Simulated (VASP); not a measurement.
**Mg3Ti: equation of state with PBE**

The system is Mg3Ti.

```xyz
4
Lattice="3.0674 0.0000 0.0000 0.0000 5.0496 0.0000 0.0000 0.0000 5.4746" Properties=species:S:1:pos:R:3 pbc="T T T"
Ti    1.5337    0.0000    0.9159
Mg    1.5337    2.5248    4.6313
Mg    0.0000    2.5248    1.7683
Mg    0.0000    0.0000    3.6338
```

The cell comes from a database or a generator and needn't be the stable form of this composition.

```
Program                : VASP 6.6.1
Task                   : equation of state
Functional             : PBE
Potentials or basis    : VASP PAW PBE potentials, release 64 (Ti_sv, Mg)
Cutoff                 : 520 eV
k mesh                 : 9 × 5 × 5
Occupations            : fermi-dirac, width 0.05 eV
Spin                   : no spin polarisation
Further INCAR settings : ALGO = Normal; EDIFF = 1e-07; NBANDS = 17
```

The equilibrium volume is 20.99 Å³/atom, the bulk modulus at fixed shape and positions is 51 GPa and the pressure derivative of the bulk modulus is 3.9.

Energy against volume, from the lowest point:
```tsv
volume (Å³/atom)	energy (meV/atom)
19.927	9.02
20.351	2.92
20.775	0.02
21.199	0.00
21.623	2.60
22.047	7.57
22.471	14.69
```

All runs of the series together: 5.7 min on 1 thread of Intel(R) Xeon(R) Platinum 8488C (Sapphire Rapids), with other jobs on the host.

Caveat: the cell was scaled at fixed shape and fractional positions, which overstates the stiffness of a crystal with free parameters, most of all of layers and chains.
